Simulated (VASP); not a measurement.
# SrNbO3 (Pm-3m) in VASP: a series of runs, part 2 of 2

VASP 6.6.1. The steps go on from the part before.

### 4 Single point, PBEsol

This run uses another cell than the first one, of 14.20 Å³/atom.

File INCAR:

```
SYSTEM = SrNbO3
PREC = Accurate
ENCUT = 520
EDIFF = 1E-6
ISMEAR = -1
SIGMA = 0.1
LREAL = .FALSE.
LASPH = .TRUE.
NELM = 80
ALGO = Normal
ISIF = 2
LWAVE = .FALSE.
LCHARG = .FALSE.
GGA = PS
NBANDS = 28
```

File KPOINTS:

```
regular mesh
0
G
  6 6 6
  0 0 0
```

File POSCAR:

```
SrNbO3
1.0
    4.1407906276      0.0000000000      0.0000000000
    0.0000000000      4.1407906276      0.0000000000
    0.0000000000      0.0000000000      4.1407906276
Sr Nb O
1 1 3
Direct
    0.5000000000      0.5000000000      0.5000000000
    0.0000000000      0.0000000000      0.0000000000
    0.0000000000      0.5000000000      0.0000000000
    0.0000000000      0.0000000000      0.5000000000
    0.5000000000      0.0000000000      0.0000000000
```

Potentials or basis: VASP PAW PBE potentials, release 64 (Sr_sv, Nb_sv, O).

Started as:

```
> cat potpaw_PBE.64/Sr_sv/POTCAR potpaw_PBE.64/Nb_sv/POTCAR potpaw_PBE.64/O/POTCAR > POTCAR
> mpirun -np 1 vasp_std > vasp.out
```

OUTCAR:

```text
SYSTEM = SrNbO3
   PREC = Accurate
   ENCUT = 520
   EDIFF = 1E-6
   ISMEAR = -1
   LREAL = .FALSE.
   LASPH = .TRUE.
   NELM = 80
   ISIF = 2
   GGA = PS

 ion  position               nearest neighbor table
   1  0.500  0.500  0.500-   3 2.93   4 2.93   5 2.93   3 2.93   5 2.93   4 2.93   5 2.93   5 2.93
                             3 2.93   4 2.93   3 2.93   4 2.93   2 3.59   2 3.59   2 3.59   2 3.59
   2  0.000  0.000  0.000-   3 2.07   4 2.07   5 2.07   4 2.07   3 2.07   5 2.07   1 3.59   1 3.59
                             1 3.59   1 3.59   1 3.59   1 3.59   1 3.59   1 3.59
   3  0.000  0.500  0.000-   2 2.07   2 2.07   1 2.93   1 2.93   1 2.93   1 2.93
   4  0.000  0.000  0.500-   2 2.07   2 2.07   1 2.93   1 2.93   1 2.93   1 2.93
   5  0.500  0.000  0.000-   2 2.07   2 2.07   1 2.93   1 2.93   1 2.93   1 2.93

  LATTYP: Found a simple cubic cell.
 ALAT       =     4.1407906276

  Lattice vectors:

 A1 = (   4.1407906276,   0.0000000000,   0.0000000000)
 A2 = (   0.0000000000,   4.1407906276,   0.0000000000)
 A3 = (   0.0000000000,   0.0000000000,   4.1407906276)

Analysis of symmetry for initial positions (statically):
=====================================================================
 Subroutine PRICEL returns:
 Original cell was already a primitive cell.

 Routine SETGRP: Setting up the symmetry group for a
 simple cubic supercell.

 Subroutine GETGRP returns: Found 48 space group operations
 (whereof 48 operations were pure point group operations)
 out of a pool of 48 trial point group operations.

The static configuration has the point symmetry O_h .

Analysis of symmetry for dynamics (positions and initial velocities):
=====================================================================
 Subroutine PRICEL returns:
 Original cell was already a primitive cell.

 Routine SETGRP: Setting up the symmetry group for a
 simple cubic supercell.

[... 123 lines left out ...]
   IMIX   =      4    mixing-type and parameters
     AMIX     =   0.40;   BMIX     =  1.00
     AMIX_MAG =   1.60;   BMIX_MAG =  1.00
  volume/ion in A,a.u.               =      14.20        95.82
  Fermi-wavevector in a.u.,A,eV,Ry     =   1.363283  2.576232 25.286998  1.858542
  Thomas-Fermi vector in A             =   2.489700
   LORBIT       =      0    0 simple, 1 ext, 2 COOP (PROOUT), +10 PAW based schemes
   GGA     = PS    functional components
   LHFCALC =     F    Hartree Fock is set to
   AEXX    =    0.0000 exact exchange contribution
   IVDW    =     0    specifies the selected vdW correction
   LEPSILON=     F    determine dielectric tensor
   LRPA    =     F    only Hartree local field effects (RPA)
 non-spin polarized calculation
  energy-cutoff  :      520.00
  volume of cell :       71.00
 maximum number of plane-waves:      1936
 NGX is ok and might be reduce to    32
   NGX = 15   NGY = 15   NGZ = 15

 number of electron      41.0000016 magnetization

 Free energy of the ion-electron system (eV)
  ---------------------------------------------------
  ext. energy  EPLUGINS =         0.00000000
  ---------------------------------------------------
  free energy    TOTEN  =       -42.81617150 eV

  energy without entropy =      -42.76468997  energy(sigma->0) =      -42.79043074

 E-fermi :   6.6905     XC(G=0): -10.9221

 val. band max:        6.6755129805   @ k =   0.1667   0.1667   0.1667
 cond. band min:       6.7529063268   @ k =   0.1667   0.1667   0.1667
 fundamental gap:      0.0773933463
 Fermi energy:         6.6904588368

 k-point     1 :       0.0000    0.0000    0.0000
  band No.  band energies     occupation
      1     -49.9284      2.00000
      2     -29.6266      2.00000
      3     -26.0637      2.00000
      4     -26.0637      2.00000
      5     -26.0637      2.00000
      6     -13.2481      2.00000
[... 609 lines left out ...]
     27      11.8986      0.00000
     28      12.2914      0.00000

------------------------ aborting loop because EDIFF is reached ----------------------------------------

  FORCE on cell =-STRESS in cart. coord.  units (eV):
  Direction    XX          YY          ZZ          XY          YZ          ZX
  --------------------------------------------------------------------------------------
  -------------------------------------------------------------------------------------
  Total       -6.1526748     -6.1526748     -6.1526748      0.0000000      0.0000000     -0.0000000
  in kB     -138.8432375   -138.8432375   -138.8432375      0.0000000      0.0000000     -0.0000000
  external PRESSURE =    -138.8432375 kB  Pullay stress =       0.0000000 kB

 VOLUME and BASIS-vectors are now :
 -----------------------------------------------------------------------------
  energy-cutoff  :      520.00
  volume of cell :       71.00
      direct lattice vectors                 reciprocal lattice vectors
     4.140790628  0.000000000  0.000000000     0.241499774  0.000000000  0.000000000
     0.000000000  4.140790628  0.000000000     0.000000000  0.241499774  0.000000000
     0.000000000  0.000000000  4.140790628     0.000000000  0.000000000  0.241499774

 POSITION                                       TOTAL-FORCE (eV/Angst)
 -----------------------------------------------------------------------------------
      2.07040      2.07040      2.07040         0.000000      0.000000      0.000000
      0.00000      0.00000      0.00000         0.000000      0.000000      0.000000
      0.00000      2.07040      0.00000         0.000000      0.000000      0.000000
      0.00000      0.00000      2.07040         0.000000      0.000000      0.000000
      2.07040      0.00000      0.00000         0.000000      0.000000      0.000000
 -----------------------------------------------------------------------------------
    total drift:                                0.000000      0.000000     -0.000000

  FREE ENERGIE OF THE ION-ELECTRON SYSTEM (eV)
  ---------------------------------------------------
  free  energy   TOTEN  =       -42.8161714968 eV

  energy  without entropy=      -42.7646899733  energy(sigma->0) =      -42.79043074
```

OSZICAR:

```text
N       E                     dE             d eps       ncg     rms          rms(c)
DAV:   1     0.347133739903E+03    0.34713E+03   -0.22165E+04  1120   0.143E+03
DAV:   2    -0.232890869554E+02   -0.37042E+03   -0.36047E+03  1420   0.445E+02
DAV:   3    -0.481430708355E+02   -0.24854E+02   -0.24651E+02  1732   0.105E+02
DAV:   4    -0.492477902774E+02   -0.11047E+01   -0.10797E+01  1844   0.183E+01
DAV:   5    -0.492662321568E+02   -0.18442E-01   -0.18306E-01  1608   0.202E+00    0.180E+01
DAV:   6    -0.430766614722E+02    0.61896E+01   -0.36838E+01  1696   0.356E+01    0.108E+01
DAV:   7    -0.428553539616E+02    0.22131E+00   -0.28823E+00  1596   0.106E+01    0.701E+00
DAV:   8    -0.428201980132E+02    0.35156E-01   -0.38889E-01  1736   0.494E+00    0.695E-01
DAV:   9    -0.428155640589E+02    0.46340E-02   -0.44852E-02  1928   0.144E+00    0.489E-01
DAV:  10    -0.428161327340E+02   -0.56868E-03   -0.65374E-03  1728   0.576E-01    0.191E-01
DAV:  11    -0.428161302918E+02    0.24422E-05   -0.99503E-04  1668   0.264E-01    0.611E-02
DAV:  12    -0.428161690343E+02   -0.38743E-04   -0.90549E-05  1632   0.738E-02    0.140E-02
DAV:  13    -0.428161718678E+02   -0.28335E-05   -0.12402E-05  1672   0.331E-02    0.179E-02
DAV:  14    -0.428161714968E+02    0.37100E-06   -0.22901E-06  1216   0.123E-02
   1 F= -.42816171E+02 E0= -.42790431E+02  d E =-.514815E-01
```

stdout:

```text
POSCAR found type information on POSCAR SrNbO
 POSCAR found :  3 types and       5 ions
 scaLAPACK will be used
 -----------------------------------------------------------------------------
|                                                                             |
|                                                                             |
|     You enforced a specific xc type in the INCAR file but a different       |
|     I HOPE YOU KNOW WHAT YOU ARE DOING!                                     |
|                                                                             |
 -----------------------------------------------------------------------------

 LDA part: xc-table for (Slater+PW92), standard interpolation
 POSCAR, INCAR and KPOINTS ok, starting setup
 FFT: planning ... GRIDC
 FFT: planning ... GRID_SOFT
 FFT: planning ... GRID
 WAVECAR not read
 entering main loop
```

It took 58 s on 1 thread of Intel Xeon 8259CL, shared host; peak memory 0.2 GiB.

What came out:

| Quantity | Value |
| --- | --- |
| Free energy | -42.8162 eV |
| Pressure | -13.9 GPa |
| Band gap on the k mesh | zero (an odd number of electrons rules out a gap without spin polarisation) |

Caveat: the cell stands under tension; the PAW data sets were made with another functional, which shifts forces and pressure a little; an odd number of electrons without spin polarisation forces a metal; a magnetic or distorted state may lie lower.

### 5 Single point, PBEsol

This run uses another cell than the first one, of 14.56 Å³/atom.

File INCAR:

```
PREC = Accurate
ENCUT = 520
EDIFF = 1E-6
ISMEAR = -1
SIGMA = 0.1
LREAL = False
LASPH = True
NELM = 60
ALGO = Normal
ISIF = 2
LWAVE = False
LCHARG = True
GGA = PS
LELF = True
LVHAR = True
NBANDS = 28
```

File KPOINTS:

```
Automatic mesh
0
Gamma
  6 6 6
```

POSCAR, as its differences from that of step 4:

```diff
@@ -2,5 +2,5 @@
 1.0
-    4.1407906276      0.0000000000      0.0000000000
-    0.0000000000      4.1407906276      0.0000000000
-    0.0000000000      0.0000000000      4.1407906276
+    4.1754432063      0.0000000000      0.0000000000
+    0.0000000000      4.1754432063      0.0000000000
+    0.0000000000      0.0000000000      4.1754432063
 Sr Nb O
```

Potentials or basis: VASP PAW PBE potentials, release 64 (Sr_sv, Nb_sv, O).

Started as:

```
> cat potpaw_PBE.64/Sr_sv/POTCAR potpaw_PBE.64/Nb_sv/POTCAR potpaw_PBE.64/O/POTCAR > POTCAR
> mpirun -np 1 vasp_std > vasp.out
```

OUTCAR:

```text
PREC = Accurate
   ENCUT = 520
   EDIFF = 1E-6
   ISMEAR = -1
   LREAL = False
   LASPH = True
   NELM = 60
   ISIF = 2
   GGA = PS

 ion  position               nearest neighbor table
   1  0.500  0.500  0.500-   3 2.95   4 2.95   5 2.95   3 2.95   5 2.95   4 2.95   5 2.95   5 2.95
                             3 2.95   4 2.95   3 2.95   4 2.95   2 3.62   2 3.62   2 3.62   2 3.62
   2  0.000  0.000  0.000-   3 2.09   4 2.09   5 2.09   4 2.09   3 2.09   5 2.09   1 3.62   1 3.62
                             1 3.62   1 3.62   1 3.62   1 3.62   1 3.62   1 3.62
   3  0.000  0.500  0.000-   2 2.09   2 2.09   1 2.95   1 2.95   1 2.95   1 2.95
   4  0.000  0.000  0.500-   2 2.09   2 2.09   1 2.95   1 2.95   1 2.95   1 2.95
[... 819 lines left out ...]
  Total       -7.6339134     -7.6339134     -7.6339134      0.0000000      0.0000000     -0.0000000
  in kB     -168.0157790   -168.0157790   -168.0157790      0.0000000      0.0000000     -0.0000000
  external PRESSURE =    -168.0157790 kB  Pullay stress =       0.0000000 kB

 VOLUME and BASIS-vectors are now :
 -----------------------------------------------------------------------------
  energy-cutoff  :      520.00
  volume of cell :       72.80
      direct lattice vectors                 reciprocal lattice vectors
     4.175443206  0.000000000  0.000000000     0.239495534  0.000000000  0.000000000
     0.000000000  4.175443206  0.000000000     0.000000000  0.239495534  0.000000000
     0.000000000  0.000000000  4.175443206     0.000000000  0.000000000  0.239495534

 POSITION                                       TOTAL-FORCE (eV/Angst)
 -----------------------------------------------------------------------------------
      2.08772      2.08772      2.08772         0.000000      0.000000      0.000000
      0.00000      0.00000      0.00000         0.000000      0.000000      0.000000
      0.00000      2.08772      0.00000         0.000000      0.000000      0.000000
      0.00000      0.00000      2.08772         0.000000      0.000000      0.000000
      2.08772      0.00000      0.00000         0.000000      0.000000      0.000000
 -----------------------------------------------------------------------------------
    total drift:                                0.000000      0.000000     -0.000000

  FREE ENERGIE OF THE ION-ELECTRON SYSTEM (eV)
  ---------------------------------------------------
  free  energy   TOTEN  =       -42.6457308263 eV

  energy  without entropy=      -42.5926799492  energy(sigma->0) =      -42.61920539
```

It took 59 s on 1 thread of Intel Xeon 8259CL, shared host; peak memory 0.2 GiB.

What came out:

```
Free energy            : -42.6457 eV
Pressure               : -16.8 GPa
Band gap on the k mesh : zero (an odd number of electrons rules out a gap without spin polarisation)
```

Caveat: the cell stands under tension; the PAW data sets were made with another functional, which shifts forces and pressure a little; an odd number of electrons without spin polarisation forces a metal; a magnetic or distorted state may lie lower.

### 6 Summary

| cell | gap on the mesh (eV) | pressure (GPa) |
| --- | --- | --- |
| a = 4.070 Å, 5 atoms | none | -6.6 |
| a = 4.106 Å, 5 atoms | none | -10.5 |
| a = 4.141 Å, 5 atoms | none | -13.9 |
| a = 4.175 Å, 5 atoms | none | -16.8 |

Alike in all rows: task single point; level PBEsol; potentials or basis VASP PAW PBE potentials, release 64 (Sr_sv, Nb_sv, O); no spin polarisation; k mesh 6 × 6 × 6; cutoff (eV) 520; smearing fermi-dirac 0.1 eV.

Caveats: the cell stands under tension; the PAW data sets were made with another functional, which shifts forces and pressure a little; an odd number of electrons without spin polarisation forces a metal; a magnetic or distorted state may lie lower.

Absolute energies hang on the potentials; compare differences alone.

The gap in the log of VASP goes by the Fermi energy; the results here count the filled bands.